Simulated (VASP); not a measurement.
## How U changes BeCo

Aim: follow the moments and the gap of BeCo as U grows. The start is a cell from a database of measured crystal structures.

Program: VASP 6.6.1. Level of theory: PBEsol, DFT+U (Co d 1 eV), spin-polarised from a ferromagnetic start (one magnetic atom a cell); plane waves and PAW (Co, Be), in the first sound run; inputs show where later runs differ. Results are calculated unless marked as measured.

Most raw output is cut from this account.

### 1. The starting structure

It takes space group Pm-3m (No. 221, cubic). The conventional cell has a = 2.606 Å, b = 2.606 Å, c = 2.606 Å, α = 90.00°, β = 90.00°, γ = 90.00°. Co has 8 Be at 2.26 Å nearest. Nearest to Be lie 8 Co at 2.26 Å. Farther neighbours are not listed.

Structure file:

```xyz
2
Lattice="2.6060 0.0000 0.0000 0.0000 2.6060 0.0000 0.0000 0.0000 2.6060" Properties=species:S:1:pos:R:3 pbc="T T T"
Co    1.3030    1.3030    1.3030
Be    0.0000    0.0000    0.0000
```

### 2. Series over U, U 0

U penalises partly filled orbitals; repeating the run over U shows how far moments and gap depend on it.

File INCAR:

```
SYSTEM = BeCo
PREC = Accurate
ENCUT = 350
EDIFF = 1E-06
NELM = 150
ISMEAR = 1
SIGMA = 0.1
LREAL = .FALSE.
ALGO = Normal
GGA = PS
NBANDS = 12
ISPIN = 2
MAGMOM = 2 0
LMAXMIX = 4
LORBIT = 11
LWAVE = .FALSE.
LCHARG = .FALSE.
KPAR = 2
AMIX = 0.2
BMIX = 1E-04
AMIX_MAG = 0.8
BMIX_MAG = 1E-04
NEDOS = 1200
LASPH = .TRUE.
```

File POSCAR:

```
BeCo
1.0
    2.6060000000      0.0000000000      0.0000000000
    0.0000000000      2.6060000000      0.0000000000
    0.0000000000      0.0000000000      2.6060000000
Co Be
1 1
Direct
    0.5000000000      0.5000000000      0.5000000000
    0.0000000000      0.0000000000      0.0000000000
```

File KPOINTS:

```
Automatic mesh
0
Gamma
7 7 7
0 0 0
```

PAW data sets: Co and Be (PBE family, release 64).

The run is started by

```
$ mpirun -np 2 vasp_std
```

Wall time 32 s (2 MPI ranks of AMD EPYC 7R13 (Zen 3), shared host); peak memory 0.2 GiB.

The electronic loop did not meet EDIFF within NELM cycles, so this run is left out of the comparison.

### 3. Series over U, u type 2, U 1

This step: PBEsol, DFT+U (Co d 1 eV), spin-polarised from a ferromagnetic start (one magnetic atom a cell); plane waves and PAW (Co, Be) (VASP 6.6.1).

Edit INCAR of step 2 so:

```diff
@@ -13,2 +13,9 @@
 MAGMOM = 2 0
+LDAU = .TRUE.
+LDAUTYPE = 2
+LDAUL = 2 -1
+LDAUU = 1 0
+LDAUJ = 0 0
+LDAUPRINT = 1
+LASPH = .TRUE.
 LMAXMIX = 4
@@ -23,2 +30 @@
 NEDOS = 1200
-LASPH = .TRUE.
```

POSCAR is that of step 2.

KPOINTS is that of step 2.

The run is started by

```
$ mpirun -np 2 vasp_std
```

The job ended after 3.8 s (2 MPI ranks; peak memory 0.18 GiB).

The cell holds one magnetic atom, so no antiferromagnetic order fits into it. The k-mesh is coarse for a metal. A U on the itinerant d states of such a compound is hard to justify; it moves the bands at the Fermi level and favours large moments. The PAW data sets were made with PBE, which is usual practice but a small mismatch for other functionals.

Numbers from this step:

- electronic cycles: 15
- electrons: 11
- free energy (TOTEN): -11.45 eV
- energy at zero smearing: -11.45 eV
- Fermi energy: 8.650 eV
- moment of the cell, from the last line of the log: 0.6667 μB
- metallic: yes
- DOS at the Fermi level: 1.506 states/eV/cell

Spin moment in the PAW sphere by atom:

| atom | spin moment in the PAW sphere (μB) |
| --- | --- |
| Co1 | 0.709 |
| Be2 | -0.036 |

The density of states has structure finer than the step of the table below, so its rows give means over 1 eV, whole bins alone (the curve runs from -11.1 to 7.91 eV). Peaks (eV: height): total up -3.0: 2.28, -2.6: 2.23, -1.3: 2.96, -1.1: 3.49; total down -2.0: 2.37, -0.5: 2.73, -0.4: 2.78, 0.1: 2.05; Co s up -7.5: 0.157, -7.2: 0.159, 6.5: 0.232, 7.5: 0.158; Co s down -7.5: 0.173, -7.2: 0.134, 6.9: 0.231, 7.8: 0.159; Co p up -3.8: 0.223, 1.5: 0.230, 3.0: 0.187, 3.3: 0.151.

Means over bins of 0.086 eV. The density of states by energy, zero at the Fermi level; means over each step; 7 of 12 lines; values in states/eV/cell:

| energy (eV) | total up | total down | Co s up | Co s down | Co p up | Co p down | Co d up |
| --- | --- | --- | --- | --- | --- | --- | --- |
| -10 | 0.00184 | 0.00158 | 7.3e-4 | 6.1e-4 | 0 | 0 | 0 |
| -9 | 0.0580 | 0.0594 | 0.0216 | 0.0218 | 0.00159 | 0.00160 | 1.2e-4 |
| -8 | 0.104 | 0.0951 | 0.0336 | 0.0306 | 0.00632 | 0.00576 | 0.00179 |
| -7 | 0.112 | 0.110 | 0.0314 | 0.0312 | 0.00934 | 0.00907 | 0.00349 |
| -6 | 0.257 | 0.247 | 0.0641 | 0.0622 | 0.0241 | 0.0239 | 0.0280 |
| -5 | 0.341 | 0.264 | 0.0320 | 0.0375 | 0.0360 | 0.0345 | 0.106 |
| -4 | 0.735 | 0.456 | 0.0237 | 0.0105 | 0.0552 | 0.0467 | 0.395 |
| -3 | 1.13 | 0.713 | 0.0154 | 0.0301 | 0.0501 | 0.0457 | 0.830 |
| -2 | 1.08 | 1.06 | 0.00355 | 0.00326 | 0.0410 | 0.0541 | 0.891 |
| -1 | 1.75 | 1.25 | 0.0156 | 0.00666 | 0.0395 | 0.0412 | 1.57 |
| 0 | 0.412 | 1.51 | 0.00826 | 0.0140 | 0.0348 | 0.0400 | 0.300 |
| 1 | 0.399 | 0.251 | 0.0176 | 0.00428 | 0.0358 | 0.0158 | 0.252 |
| 2 | 0.172 | 0.521 | 0.00786 | 0.0213 | 0.0237 | 0.0435 | 0.0838 |
| 3 | 0.413 | 0.264 | 0.00961 | 0.00614 | 0.0766 | 0.0438 | 0.149 |
| 4 | 0.0131 | 0.176 | 6.2e-4 | 0.00387 | 0.00288 | 0.0297 | 0.00328 |
| 5 | 0.0693 | 0.0495 | 4.5e-6 | 0 | 0.0129 | 0.00820 | 0.0205 |
| 6 | 0.274 | 0.158 | 0.0163 | 4.5e-4 | 0.0432 | 0.0344 | 0.0748 |
| 7 | 0.411 | 0.392 | 0.0393 | 0.0420 | 0.0300 | 0.0350 | 0.132 |

Energy at zero smearing: -11.44829 eV.

### 4. Series over U, u type 2, U 2

This step: PBEsol, DFT+U (Co d 2 eV), spin-polarised from a ferromagnetic start (one magnetic atom a cell); plane waves and PAW (Co, Be) (VASP 6.6.1).

Edit INCAR of step 3 so:

```diff
@@ -16,3 +16,3 @@
 LDAUL = 2 -1
-LDAUU = 1 0
+LDAUU = 2 0
 LDAUJ = 0 0
```

POSCAR is that of step 3.

KPOINTS is that of step 3.

The run is started by

```
$ mpirun -np 2 vasp_std
```

Elapsed: 5.2 s, on 2 MPI ranks; peak memory 0.19 GiB.

Energy at zero smearing: -10.54081 eV.

The run ends at a pressure of -12.01 GPa.

### 5. Series over U, u type 1, U 4

This step: PBEsol, DFT+U (Co d 4 eV), spin-polarised from a ferromagnetic start (one magnetic atom a cell); plane waves and PAW (Co, Be) (VASP 6.6.1).

Edit INCAR of step 4 so:

```diff
@@ -14,6 +14,6 @@
 LDAU = .TRUE.
-LDAUTYPE = 2
+LDAUTYPE = 1
 LDAUL = 2 -1
-LDAUU = 2 0
-LDAUJ = 0 0
+LDAUU = 4 0
+LDAUJ = 0.5 0
 LDAUPRINT = 1
```

POSCAR is that of step 4.

KPOINTS is that of step 4.

The run is started by

```
$ mpirun -np 2 vasp_std
```

Elapsed: 4.4 s, on 2 MPI ranks; peak memory 0.18 GiB; 7.7 s of CPU time.

Energy at zero smearing: -9.21253 eV.

The run ends at a pressure of -13.55 GPa.

### 6. Series over U, u type 2, U 5

This step: PBEsol, DFT+U (Co d 5 eV), spin-polarised from a ferromagnetic start (one magnetic atom a cell); plane waves and PAW (Co, Be) (VASP 6.6.1).

Edit INCAR of step 5 so:

```diff
@@ -14,6 +14,6 @@
 LDAU = .TRUE.
-LDAUTYPE = 1
+LDAUTYPE = 2
 LDAUL = 2 -1
-LDAUU = 4 0
-LDAUJ = 0.5 0
+LDAUU = 5 0
+LDAUJ = 0 0
 LDAUPRINT = 1
```

POSCAR is that of step 5.

KPOINTS is that of step 5.

The run is started by

```
$ mpirun -np 2 vasp_std
```

The job ended after 32 s (2 MPI ranks; peak memory 0.2 GiB).

The electronic loop did not meet EDIFF within NELM cycles, so this run is left out of the comparison.

### 7. Summary

This step: DFT+U series, PBEsol; plane waves and PAW (VASP 6.6.1).

Derived from the runs above.

Energies at different U are not comparable. U series, by row:

| U (eV) | J (eV) | LDAUTYPE | start | energy (eV/atom) | mean moment (μB) | gap on the mesh (eV) | pressure (GPa) |
| --- | --- | --- | --- | --- | --- | --- | --- |
| 1 | 0 | 2 | fm | -5.724 | 0.709 | 0 | -9.775 |
| 2 | 0 | 2 | fm | -5.27 | 0.566 | 0 | -12.01 |
| 4 | 0.5 | 1 | fm | -4.606 | 0.777 | 0 | -13.55 |

### 8. What came out

| Quantity | Value |
| --- | --- |
| U = 1 eV, J = 0 eV, fm start | mean size of the moments 0.71 μB |
| U = 2 eV, J = 0 eV, fm start | mean size of the moments 0.57 μB |
| U = 4 eV, J = 0.5 eV, fm start | mean size of the moments 0.78 μB |

What this shows: For the ferromagnetic start without J, from U = 1 to 2 eV the mean moment goes from 0.71 to 0.57 μB, the cell stays metallic, and the pressure goes from -9.8 to -12.0 GPa. A jump between neighbouring rows can also mean that the runs ended in different spin or orbital states. U acts inside the PAW spheres, so the same number means something else in a code with other projectors.

[Lines on the potential files, build, host, timing and source positions are cut from VASP's logs without a mark.]

[Logs are printed without paths, hosts, clocks, repeated set-up lines and the standing remarks that a program may print on its own settings, such as how far it seeks lower states.]

[Hosts, paths, dates, database ids (printed as entryN), source tags and the programs' standing remarks are cut or masked in the printed files.]

[Runs that stopped without an error message from VASP are left out.]

[In band tables of VASP the shares of atoms and orbitals are scaled to a sum of 1 inside the atoms' spheres.]
